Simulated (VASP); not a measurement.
# ZrPbO3 (P4/mmm) in VASP: further runs, part 2 of 2

VASP 6.6.1. The steps go on from the part before.

## (3) Single point, r2SCAN

File POSCAR:

```
ZrPbO3
1.0
    3.7059247051      0.0000000000      0.0000000000
    0.0000000000      3.7059247051      0.0000000000
    0.0000000000      0.0000000000      5.2401775330
Zr Pb O
1 1 3
Direct
    0.0000000000      0.0000000000      0.0000000000
    0.5000000000      0.5000000000      0.5000000000
    0.5000000000      0.0000000000      0.0000000000
    0.0000000000      0.0000000000      0.5000000000
    0.0000000000      0.5000000000      0.0000000000
```

File INCAR.step1:

```
SYSTEM = ZrPbO3
  PREC = Accurate
  ENCUT = 520
  ISMEAR = 0
  SIGMA = 0.05
  LREAL = .FALSE.
  LASPH = .TRUE.
  NELM = 60
  NBANDS = 30
  GGA = PE
  ALGO = Normal
  EDIFF = 1E-4
  LWAVE = .TRUE.
  LCHARG = .FALSE.
```

File INCAR.step2:

```
SYSTEM = ZrPbO3
  PREC = Accurate
  ENCUT = 520
  EDIFF = 1E-7
  ISMEAR = 0
  SIGMA = 0.05
  LREAL = .FALSE.
  LASPH = .TRUE.
  NELM = 60
  ALGO = Normal
  ISIF = 2
  LWAVE = .FALSE.
  LCHARG = .FALSE.
  METAGGA = R2SCAN
  LMIXTAU = .TRUE.
  NBANDS = 30
  ISTART = 1
```

File KPOINTS:

```
regular mesh
0
G
  6 6 6
  0 0 0
```

Potentials or basis: VASP PAW PBE potentials, release 64 (Zr_sv, Pb_d, O).

Launch:

```
cat potpaw_PBE.64/Zr_sv/POTCAR potpaw_PBE.64/Pb_d/POTCAR potpaw_PBE.64/O/POTCAR > POTCAR
cp INCAR.step1 INCAR
mpirun -np 1 vasp_std > vasp.out
cp INCAR.step2 INCAR
mpirun -np 1 vasp_std > vasp.out
```

OUTCAR:

```text
SYSTEM = ZrPbO3
   PREC = Accurate
   ENCUT = 520
   EDIFF = 1E-7
   ISMEAR = 0
   LREAL = .FALSE.
   LASPH = .TRUE.
   NELM = 60
   ISIF = 2
   METAGGA = R2SCAN
   ISTART = 1

 ion  position               nearest neighbor table
   1  0.000  0.000  0.000-   3 1.85   5 1.85   5 1.85   3 1.85   4 2.62   4 2.62   2 3.71   2 3.71
                             2 3.71   2 3.71   2 3.71   2 3.71   2 3.71   2 3.71
   2  0.500  0.500  0.500-   4 2.62   4 2.62   4 2.62   4 2.62   1 3.71   1 3.71   1 3.71   1 3.71
                             1 3.71   1 3.71   1 3.71   1 3.71
   3  0.500  0.000  0.000-   1 1.85   1 1.85
   4  0.000  0.000  0.500-   1 2.62   1 2.62   2 2.62   2 2.62   2 2.62   2 2.62
   5  0.000  0.500  0.000-   1 1.85   1 1.85

  LATTYP: Found a simple tetragonal cell.
 ALAT       =     3.7059247051
 C/A-ratio  =     1.4140000000

  Lattice vectors:

 A1 = (   3.7059247051,   0.0000000000,   0.0000000000)
 A2 = (   0.0000000000,   3.7059247051,   0.0000000000)
 A3 = (   0.0000000000,   0.0000000000,   5.2401775330)

[... 179 lines left out ...]
  energy without entropy =     -106.76030940  energy(sigma->0) =     -106.76030940

 E-fermi :   6.2756     XC(G=0): -11.4810

 val. band max:        5.9385447919   @ k =   0.5000   0.0000   0.0000
 cond. band min:       7.2925501711   @ k =   0.5000   0.0000   0.0000
 fundamental gap:      1.3540053792
 Fermi energy:         6.2755668131

 k-point     1 :       0.0000    0.0000    0.0000
  band No.  band energies     occupation
      1     -42.6020      2.00000
      2     -20.5020      2.00000
      3     -20.5020      2.00000
      4     -20.1158      2.00000
      5     -12.8910      2.00000
      6     -12.8560      2.00000
[... 781 lines left out ...]
     29      13.8858      0.00000
     30      17.3125      0.00000

 [... further k-points ...]

------------------------ aborting loop because EDIFF is reached ----------------------------------------

  FORCE on cell =-STRESS in cart. coord.  units (eV):
  Direction    XX          YY          ZZ          XY          YZ          ZX
  --------------------------------------------------------------------------------------
  -------------------------------------------------------------------------------------
  Total       24.3293809     24.3293809     -7.3266774      0.0000000     -0.0000000      0.0000000
  in kB      541.6296832    541.6296832   -163.1092030      0.0000000     -0.0000000      0.0000000
  external PRESSURE =     306.7167212 kB  Pullay stress =       0.0000000 kB

 VOLUME and BASIS-vectors are now :
 -----------------------------------------------------------------------------
  energy-cutoff  :      520.00
  volume of cell :       71.97
      direct lattice vectors                 reciprocal lattice vectors
     3.705924705  0.000000000  0.000000000     0.269838186  0.000000000  0.000000000
     0.000000000  3.705924705  0.000000000     0.000000000  0.269838186  0.000000000
     0.000000000  0.000000000  5.240177533     0.000000000  0.000000000  0.190833229

 POSITION                                       TOTAL-FORCE (eV/Angst)
 -----------------------------------------------------------------------------------
      0.00000      0.00000      0.00000         0.000000      0.000000      0.000000
      1.85296      1.85296      2.62009         0.000000      0.000000      0.000000
      1.85296      0.00000      0.00000         0.000000      0.000000      0.000000
      0.00000      0.00000      2.62009         0.000000      0.000000      0.000000
      0.00000      1.85296      0.00000         0.000000      0.000000      0.000000
 -----------------------------------------------------------------------------------
    total drift:                                0.000000      0.000000     -0.000000

  FREE ENERGIE OF THE ION-ELECTRON SYSTEM (eV)
  ---------------------------------------------------
  free  energy   TOTEN  =      -106.7603093987 eV

  energy  without entropy=     -106.7603093987  energy(sigma->0) =     -106.76030940
```

It took 6.6 min on 1 thread of AMD EPYC 7R43 (Zen 3), shared host; peak memory 0.2 GiB.

What came out:

| Quantity | Value |
| --- | --- |
| Free energy | -106.7603 eV |
| Pressure | 30.7 GPa |
| Band gap on the k mesh | 1.35 eV |

Levels at points of the mesh, in eV from the valence-band top:
```tsv
k point	band 18	band 19	band 20	band 21	band 22	band 23	band 24	band 25	band 26	band 27
(0.00, 0.00, 0.00)	-1.91	-1.91	-1.68	-0.02	-0.02	3.70	3.70	4.39	4.45	4.58
(0.50, 0.00, 0.00)	-2.43	-1.79	-1.71	-0.05	0.00	1.35	3.54	3.91	5.71	5.92
(0.50, 0.50, 0.00)	-4.10	-4.03	-4.03	-2.23	-0.12	2.89	5.20	5.20	5.27	7.58
(0.00, 0.00, 0.50)	-2.17	-2.00	-2.00	-0.03	-0.03	2.49	4.02	4.02	4.39	7.34
(0.50, 0.00, 0.50)	-2.97	-2.88	-1.88	-0.14	-0.07	2.69	2.89	4.35	5.58	6.72
(0.50, 0.50, 0.50)	-4.78	-3.02	-2.61	-2.61	-0.12	4.37	5.86	5.86	7.64	7.97
```

Caveat: the cell stands under pressure; the PAW data sets were made with another functional, which shifts forces and pressure a little; spin-orbit coupling is left out, which moves the levels of the heavy elements. A k mesh can miss the band edges.

## (4) Single point, r2SCAN

Changes to POSCAR since step 3:

```diff
@@ -2,5 +2,5 @@
 1.0
-    3.7059247051      0.0000000000      0.0000000000
-    0.0000000000      3.7059247051      0.0000000000
-    0.0000000000      0.0000000000      5.2401775330
+    4.3911009270      0.0000000000      0.0000000000
+    0.0000000000      4.3911009270      0.0000000000
+    0.0000000000      0.0000000000      3.7324357879
 Zr Pb O
```

File INCAR.step1:

```
PREC = Accurate
ENCUT = 520
ISMEAR = 0
SIGMA = 0.05
LREAL = False
LASPH = True
NELM = 100
NBANDS = 30
GGA = PE
ALGO = Normal
EDIFF = 1E-4
LWAVE = True
LCHARG = False
```

File INCAR.step2:

```
PREC = Accurate
ENCUT = 520
EDIFF = 1E-7
ISMEAR = 0
SIGMA = 0.05
LREAL = False
LASPH = True
NELM = 100
ALGO = Normal
ISIF = 2
LWAVE = False
LCHARG = False
METAGGA = R2SCAN
LMIXTAU = True
NBANDS = 30
ISTART = 1
```

File KPOINTS:

```
Automatic mesh
0
Gamma
  6 6 6
```

Potentials or basis: VASP PAW PBE potentials, release 64 (Zr_sv, Pb_d, O).

Launch:

```
cat potpaw_PBE.64/Zr_sv/POTCAR potpaw_PBE.64/Pb_d/POTCAR potpaw_PBE.64/O/POTCAR > POTCAR
cp INCAR.step1 INCAR
mpirun -np 1 vasp_std > vasp.out
cp INCAR.step2 INCAR
mpirun -np 1 vasp_std > vasp.out
```

OUTCAR:

```text
PREC = Accurate
   ENCUT = 520
   EDIFF = 1E-7
   ISMEAR = 0
   LREAL = False
   LASPH = True
   NELM = 100
   ISIF = 2
   METAGGA = R2SCAN
   ISTART = 1

 ion  position               nearest neighbor table
   1  0.000  0.000  0.000-   4 1.87   4 1.87   5 2.20   3 2.20   5 2.20   3 2.20   2 3.62   2 3.62
                             2 3.62   2 3.62   2 3.62   2 3.62   2 3.62   2 3.62
   2  0.500  0.500  0.500-   3 2.88   5 2.88   3 2.88   5 2.88   3 2.88   3 2.88   5 2.88   5 2.88
                             1 3.62   1 3.62   1 3.62   1 3.62   1 3.62   1 3.62   1 3.62   1 3.62
   3  0.500  0.000  0.000-   1 2.20   1 2.20   2 2.88   2 2.88   2 2.88   2 2.88
   4  0.000  0.000  0.500-   1 1.87   1 1.87
   5  0.000  0.500  0.000-   1 2.20   1 2.20   2 2.88   2 2.88   2 2.88   2 2.88

  LATTYP: Found a simple tetragonal cell.
 ALAT       =     4.3911009270
 C/A-ratio  =     0.8500000000

  Lattice vectors:

 A1 = (   4.3911009270,   0.0000000000,   0.0000000000)
 A2 = (   0.0000000000,   4.3911009270,   0.0000000000)
 A3 = (   0.0000000000,   0.0000000000,   3.7324357879)

Analysis of symmetry for initial positions (statically):
=====================================================================
 Subroutine PRICEL returns:
 Original cell was already a primitive cell.

 Routine SETGRP: Setting up the symmetry group for a
 simple tetragonal supercell.

 Subroutine GETGRP returns: Found 16 space group operations
 (whereof 16 operations were pure point group operations)
 out of a pool of 16 trial point group operations.

The static configuration has the point symmetry D_4h.

Analysis of symmetry for dynamics (positions and initial velocities):
=====================================================================
 Subroutine PRICEL returns:
 Original cell was already a primitive cell.

 Routine SETGRP: Setting up the symmetry group for a
 simple tetragonal supercell.

 Subroutine GETGRP returns: Found 16 space group operations
 (whereof 16 operations were pure point group operations)
 out of a pool of 16 trial point group operations.

[... 128 lines left out ...]
  Fermi-wavevector in a.u.,A,eV,Ry     =   1.389460  2.625698 26.267389  1.930599
  Thomas-Fermi vector in A             =   2.513488
   LORBIT       =      0    0 simple, 1 ext, 2 COOP (PROOUT), +10 PAW based schemes
   METAGGA = R2SCAN    functional components
   LHFCALC =     F    Hartree Fock is set to
   AEXX    =    0.0000 exact exchange contribution
   IVDW    =     0    specifies the selected vdW correction
   LEPSILON=     F    determine dielectric tensor
   LRPA    =     F    only Hartree local field effects (RPA)
 non-spin polarized calculation
 Gauss-broadening in eV      SIGMA  =   0.05
  energy-cutoff  :      520.00
  volume of cell :       71.97
 maximum number of plane-waves:      1960
 NGX is ok and might be reduce to    36
   NGX = 17   NGY = 17   NGZ = 13

 number of electron      43.9999975 magnetization

 Free energy of the ion-electron system (eV)
  ---------------------------------------------------
  ext. energy  EPLUGINS =         0.00000000
  ---------------------------------------------------
  free energy    TOTEN  =      -109.20567246 eV

  energy without entropy =     -109.20567246  energy(sigma->0) =     -109.20567246

 E-fermi :   5.7618     XC(G=0): -11.5662

 val. band max:        5.4627587449   @ k =   0.0000   0.0000   0.0000
 cond. band min:       7.1461930591   @ k =   0.0000   0.0000   0.5000
 fundamental gap:      1.6834343142
 Fermi energy:         5.7618055070

 k-point     1 :       0.0000    0.0000    0.0000
  band No.  band energies     occupation
      1     -43.2141      2.00000
      2     -21.0731      2.00000
      3     -20.6001      2.00000
      4     -20.6001      2.00000
      5     -13.1635      2.00000
      6     -12.1507      2.00000
[... 781 lines left out ...]
     29      13.3788      0.00000
     30      17.3310      0.00000

 [... further k-points ...]

------------------------ aborting loop because EDIFF is reached ----------------------------------------

  FORCE on cell =-STRESS in cart. coord.  units (eV):
  Direction    XX          YY          ZZ          XY          YZ          ZX
  --------------------------------------------------------------------------------------
  -------------------------------------------------------------------------------------
  Total       -4.3976993     -4.3976993     19.6088681      0.0000000      0.0000000      0.0000000
  in kB      -97.9032103    -97.9032103    436.5398784      0.0000000      0.0000000      0.0000000
  external PRESSURE =      80.2444859 kB  Pullay stress =       0.0000000 kB

 VOLUME and BASIS-vectors are now :
 -----------------------------------------------------------------------------
  energy-cutoff  :      520.00
  volume of cell :       71.97
      direct lattice vectors                 reciprocal lattice vectors
     4.391100927  0.000000000  0.000000000     0.227733322  0.000000000  0.000000000
     0.000000000  4.391100927  0.000000000     0.000000000  0.227733322  0.000000000
     0.000000000  0.000000000  3.732435788     0.000000000  0.000000000  0.267921555

 POSITION                                       TOTAL-FORCE (eV/Angst)
 -----------------------------------------------------------------------------------
      0.00000      0.00000      0.00000         0.000000      0.000000      0.000000
      2.19555      2.19555      1.86622         0.000000      0.000000      0.000000
      2.19555      0.00000      0.00000         0.000000      0.000000      0.000000
      0.00000      0.00000      1.86622         0.000000      0.000000      0.000000
      0.00000      2.19555      0.00000         0.000000      0.000000      0.000000
 -----------------------------------------------------------------------------------
    total drift:                                0.000000      0.000000     -0.000000

  FREE ENERGIE OF THE ION-ELECTRON SYSTEM (eV)
  ---------------------------------------------------
  free  energy   TOTEN  =      -109.2056724580 eV

  energy  without entropy=     -109.2056724580  energy(sigma->0) =     -109.20567246
```

OUTCAR.step1:

```text
PREC = Accurate
   ENCUT = 520
   ISMEAR = 0
   LREAL = False
   LASPH = True
[... 1027 lines left out ...]
      2.19555      2.19555      1.86622         0.000000      0.000000      0.000000
      2.19555      0.00000      0.00000         0.000000      0.000000      0.000000
      0.00000      0.00000      1.86622         0.000000      0.000000      0.000000
      0.00000      2.19555      0.00000         0.000000      0.000000      0.000000
 -----------------------------------------------------------------------------------
    total drift:                                0.000000      0.000000     -0.000000

  FREE ENERGIE OF THE ION-ELECTRON SYSTEM (eV)
  ---------------------------------------------------
  free  energy   TOTEN  =       -38.0574113752 eV

  energy  without entropy=      -38.0574113752  energy(sigma->0) =      -38.05741138
```

OSZICAR.step1:

```text
N       E                     dE             d eps       ncg     rms          rms(c)
DAV:   1     0.538927137008E+03    0.53893E+03   -0.23027E+04  2400   0.169E+03
DAV:   2     0.154913209847E+02   -0.52344E+03   -0.49157E+03  2656   0.477E+02
DAV:   3    -0.435141213989E+02   -0.59005E+02   -0.57572E+02  2968   0.167E+02
DAV:   4    -0.466149052753E+02   -0.31008E+01   -0.30893E+01  3984   0.347E+01
DAV:   5    -0.467076315252E+02   -0.92726E-01   -0.92678E-01  3130   0.490E+00    0.350E+01
DAV:   6    -0.383338229497E+02    0.83738E+01   -0.40626E+01  3126   0.413E+01    0.134E+01
DAV:   7    -0.381305285205E+02    0.20329E+00   -0.35135E+00  3228   0.121E+01    0.103E+01
DAV:   8    -0.380576578703E+02    0.72871E-01   -0.39427E-01  3444   0.618E+00    0.896E-01
DAV:   9    -0.380565330985E+02    0.11248E-02   -0.54293E-02  3182   0.167E+00    0.523E-01
DAV:  10    -0.380573653493E+02   -0.83225E-03   -0.10666E-02  3120   0.108E+00    0.432E-01
DAV:  11    -0.380573842758E+02   -0.18927E-04   -0.18245E-03  3174   0.406E-01    0.645E-02
DAV:  12    -0.380574113752E+02   -0.27099E-04   -0.19005E-04  2380   0.117E-01
   1 F= -.38057411E+02 E0= -.38057411E+02  d E =-.286924E-16
```

Run time: 6.2 min. Hardware: 1 thread of AMD EPYC 7R43 (Zen 3), shared host; peak memory 0.21 GiB.

What came out:

```yaml
Free_energy: -109.2057 eV
Pressure: 8.0 GPa
Band_gap_on_the_k_mesh: 1.68 eV (least direct gap 1.76 eV)
```

Stress tensor (GPa, compression positive):
```
-9.79  0.00  0.00
 0.00 -9.79  0.00
 0.00  0.00 43.65
```

Caveat: the cell stands under pressure; the PAW data sets were made with another functional, which shifts forces and pressure a little; spin-orbit coupling is left out, which moves the levels of the heavy elements. A k mesh can miss the band edges.

## (5) The runs side by side

```csv
cell,gap on the mesh (eV),pressure (GPa)
"a = 4.669, b = 4.669, c = 3.301 Å, 5 atoms",none,36.3
"a = 3.706, b = 3.706, c = 5.240 Å, 5 atoms",1.35,30.7
"a = 4.391, b = 4.391, c = 3.732 Å, 5 atoms",1.68,8.0
```

Alike in all rows: task single point; level r2SCAN; potentials or basis VASP PAW PBE potentials, release 64 (Zr_sv, Pb_d, O); no spin polarisation; k mesh 6 × 6 × 6; cutoff (eV) 520; smearing gaussian 0.05 eV.

Caveats: the cell stands under pressure; the PAW data sets were made with another functional, which shifts forces and pressure a little; spin-orbit coupling is left out, which moves the levels of the heavy elements.

Total energies depend on the potentials used, so only differences within one code and one set of settings carry meaning.
